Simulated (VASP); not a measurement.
# Mg7Sc (Fm-3m) in VASP: further runs, part 2 of 2

VASP 6.6.1. Earlier steps stand in the parts before.

### Step 3. Single point, r2SCAN

POSCAR reads:

```
Mg7Sc
1.0
    0.0000000000      4.5076700000      4.5076700000
    4.5076700000      0.0000000000      4.5076700000
    4.5076700000      4.5076700000      0.0000000000
Mg Sc
7 1
Direct
    0.5000000000      0.5000000000      0.5000000000
    0.0000000000      0.0000000000      0.5000000000
    0.5000000000      0.0000000000      0.5000000000
    0.0000000000      0.5000000000      0.5000000000
    0.5000000000      0.5000000000      0.0000000000
    0.0000000000      0.5000000000      0.0000000000
    0.5000000000      0.0000000000      0.0000000000
    0.0000000000      0.0000000000      0.0000000000
```

INCAR.step1 reads:

```
SYSTEM = Mg7Sc
  PREC = Accurate
  ENCUT = 520
  ISMEAR = 1
  SIGMA = 0.1
  LREAL = .False.
  LASPH = .True.
  NELM = 100
  NBANDS = 22
  GGA = PE
  ALGO = Normal
  EDIFF = 1E-4
  LWAVE = .True.
  LCHARG = .False.
```

INCAR.step2 reads:

```
SYSTEM = Mg7Sc
  PREC = Accurate
  ENCUT = 520
  EDIFF = 1E-7
  ISMEAR = 1
  SIGMA = 0.1
  LREAL = .False.
  LASPH = .True.
  NELM = 100
  ALGO = Normal
  ISIF = 2
  LWAVE = .False.
  LCHARG = .False.
  METAGGA = R2SCAN
  LMIXTAU = .True.
  NBANDS = 22
  ISTART = 1
```

KPOINTS reads:

```
Automatic mesh
0
Gamma
  6 6 6
  0 0 0
```

Potentials or basis: VASP PAW PBE potentials, release 64 (Mg, Sc_sv).

On the command line:

```console
cat potpaw_PBE.64/Mg/POTCAR potpaw_PBE.64/Sc_sv/POTCAR > POTCAR
cp INCAR.step1 INCAR
mpirun -np 1 vasp_std > vasp.out
cp INCAR.step2 INCAR
mpirun -np 1 vasp_std > vasp.out
```

OUTCAR:

```text
SYSTEM = Mg7Sc
   PREC = Accurate
   ENCUT = 520
   EDIFF = 1E-7
   ISMEAR = 1
   LREAL = .False.
   LASPH = .True.
   NELM = 100
   ISIF = 2
   METAGGA = R2SCAN
   ISTART = 1

 ion  position               nearest neighbor table
   1  0.500  0.500  0.500-   3 3.19   4 3.19   5 3.19   5 3.19   6 3.19   7 3.19   2 3.19   3 3.19
                             7 3.19   2 3.19   4 3.19   6 3.19
   2  0.000  0.000  0.500-   3 3.19   4 3.19   8 3.19   6 3.19   7 3.19   8 3.19   1 3.19   4 3.19
                             6 3.19   1 3.19   3 3.19   7 3.19
   3  0.500  0.000  0.500-   1 3.19   2 3.19   7 3.19   5 3.19   7 3.19   8 3.19   1 3.19   4 3.19
                             5 3.19   2 3.19   4 3.19   8 3.19
   4  0.000  0.500  0.500-   1 3.19   2 3.19   6 3.19   5 3.19   6 3.19   8 3.19   2 3.19   3 3.19
                             8 3.19   1 3.19   3 3.19   5 3.19
   5  0.500  0.500  0.000-   1 3.19   6 3.19   7 3.19   1 3.19   3 3.19   4 3.19   3 3.19   7 3.19
                             8 3.19   4 3.19   6 3.19   8 3.19
   6  0.000  0.500  0.000-   4 3.19   5 3.19   8 3.19   1 3.19   2 3.19   4 3.19   2 3.19   7 3.19
                             8 3.19   1 3.19   5 3.19   7 3.19
   7  0.500  0.000  0.000-   3 3.19   5 3.19   8 3.19   1 3.19   2 3.19   3 3.19   1 3.19   5 3.19
                             6 3.19   2 3.19   6 3.19   8 3.19
   8  0.000  0.000  0.000-   2 3.19   6 3.19   7 3.19   2 3.19   3 3.19   4 3.19   4 3.19   5 3.19
                             6 3.19   3 3.19   5 3.19   7 3.19

  LATTYP: Found a face centered cubic cell.
 ALAT       =     9.0153400000

  Lattice vectors:

 A1 = (   0.0000000000,   4.5076700000,   4.5076700000)
 A2 = (   4.5076700000,   0.0000000000,   4.5076700000)
 A3 = (   4.5076700000,   4.5076700000,   0.0000000000)

Analysis of symmetry for initial positions (statically):
=====================================================================
 Subroutine PRICEL returns:
 Original cell was already a primitive cell.

 Routine SETGRP: Setting up the symmetry group for a
 face centered cubic supercell.

 Subroutine GETGRP returns: Found 48 space group operations
 (whereof 48 operations were pure point group operations)
 out of a pool of 48 trial point group operations.

[... 145 lines left out ...]
   IVDW    =     0    specifies the selected vdW correction
   LEPSILON=     F    determine dielectric tensor
   LRPA    =     F    only Hartree local field effects (RPA)
 non-spin polarized calculation
 Methfessel and Paxton  Order N= 1 SIGMA  =   0.10
  energy-cutoff  :      520.00
  volume of cell :      183.18
 maximum number of plane-waves:      4957
   NGX = 23   NGY = 23   NGZ = 23

 number of electron      25.0000001 magnetization

 Free energy of the ion-electron system (eV)
  ---------------------------------------------------
  ext. energy  EPLUGINS =         0.00000000
  ---------------------------------------------------
  free energy    TOTEN  =       -40.30775867 eV

  energy without entropy =      -40.30397778  energy(sigma->0) =      -40.30649837

 E-fermi :   2.6893     XC(G=0):  -9.2894

 val. band max:        2.6876627301   @ k =   0.1667   0.1667   0.0000
 cond. band min:       2.7154727449   @ k =   0.5000   0.3333   0.1667
 fundamental gap:      0.0278100148
 Fermi energy:         2.6892668797

 k-point     1 :       0.0000    0.0000    0.0000
  band No.  band energies     occupation
      1     -49.2705      2.00000
      2     -26.9274      2.00000
      3     -26.9274      2.00000
      4     -26.9273      2.00000
      5      -4.3790      2.00000
      6       0.9627      2.00000
[... 389 lines left out ...]
     21       6.3442      0.00000
     22       6.6255      0.00000

------------------------ aborting loop because EDIFF is reached ----------------------------------------

  FORCE on cell =-STRESS in cart. coord.  units (eV):
  Direction    XX          YY          ZZ          XY          YZ          ZX
  --------------------------------------------------------------------------------------
  -------------------------------------------------------------------------------------
  Total        0.0907621      0.0907621      0.0907621      0.0000000      0.0000000      0.0000000
  in kB        0.7938323      0.7938323      0.7938323      0.0000000      0.0000000      0.0000000
  external PRESSURE =       0.7938323 kB  Pullay stress =       0.0000000 kB

 VOLUME and BASIS-vectors are now :
 -----------------------------------------------------------------------------
  energy-cutoff  :      520.00
  volume of cell :      183.18
      direct lattice vectors                 reciprocal lattice vectors
     0.000000000  4.507670000  4.507670000    -0.110922051  0.110922051  0.110922051
     4.507670000  0.000000000  4.507670000     0.110922051 -0.110922051  0.110922051
     4.507670000  4.507670000  0.000000000     0.110922051  0.110922051 -0.110922051

 POSITION                                       TOTAL-FORCE (eV/Angst)
 -----------------------------------------------------------------------------------
      4.50767      4.50767      4.50767        -0.000000      0.000000      0.000000
      2.25384      2.25384      0.00000        -0.000000      0.000000      0.000000
      2.25384      4.50767      2.25384         0.000000      0.000000     -0.000000
      4.50767      2.25384      2.25384        -0.000000     -0.000000      0.000000
      2.25384      2.25384      4.50767        -0.000000     -0.000000     -0.000000
      2.25384      0.00000      2.25384         0.000000      0.000000     -0.000000
      0.00000      2.25384      2.25384         0.000000     -0.000000      0.000000
      0.00000      0.00000      0.00000        -0.000000     -0.000000     -0.000000
 -----------------------------------------------------------------------------------
    total drift:                                0.000000     -0.000000     -0.000000

  FREE ENERGIE OF THE ION-ELECTRON SYSTEM (eV)
  ---------------------------------------------------
  free  energy   TOTEN  =       -40.3077586660 eV

  energy  without entropy=      -40.3039777847  energy(sigma->0) =      -40.30649837
```

It took 3.4 min on 1 thread of Intel Xeon Platinum 8559C (Emerald Rapids), shared host; peak memory 0.39 GiB.

What came out:

```yaml
Free_energy: -40.3078 eV
Pressure: 0.1 GPa
Band_gap_on_the_k_mesh: none (metal or under the smearing width)
```

Caveat: the PAW data sets were made with another functional, which shifts forces and pressure a little.
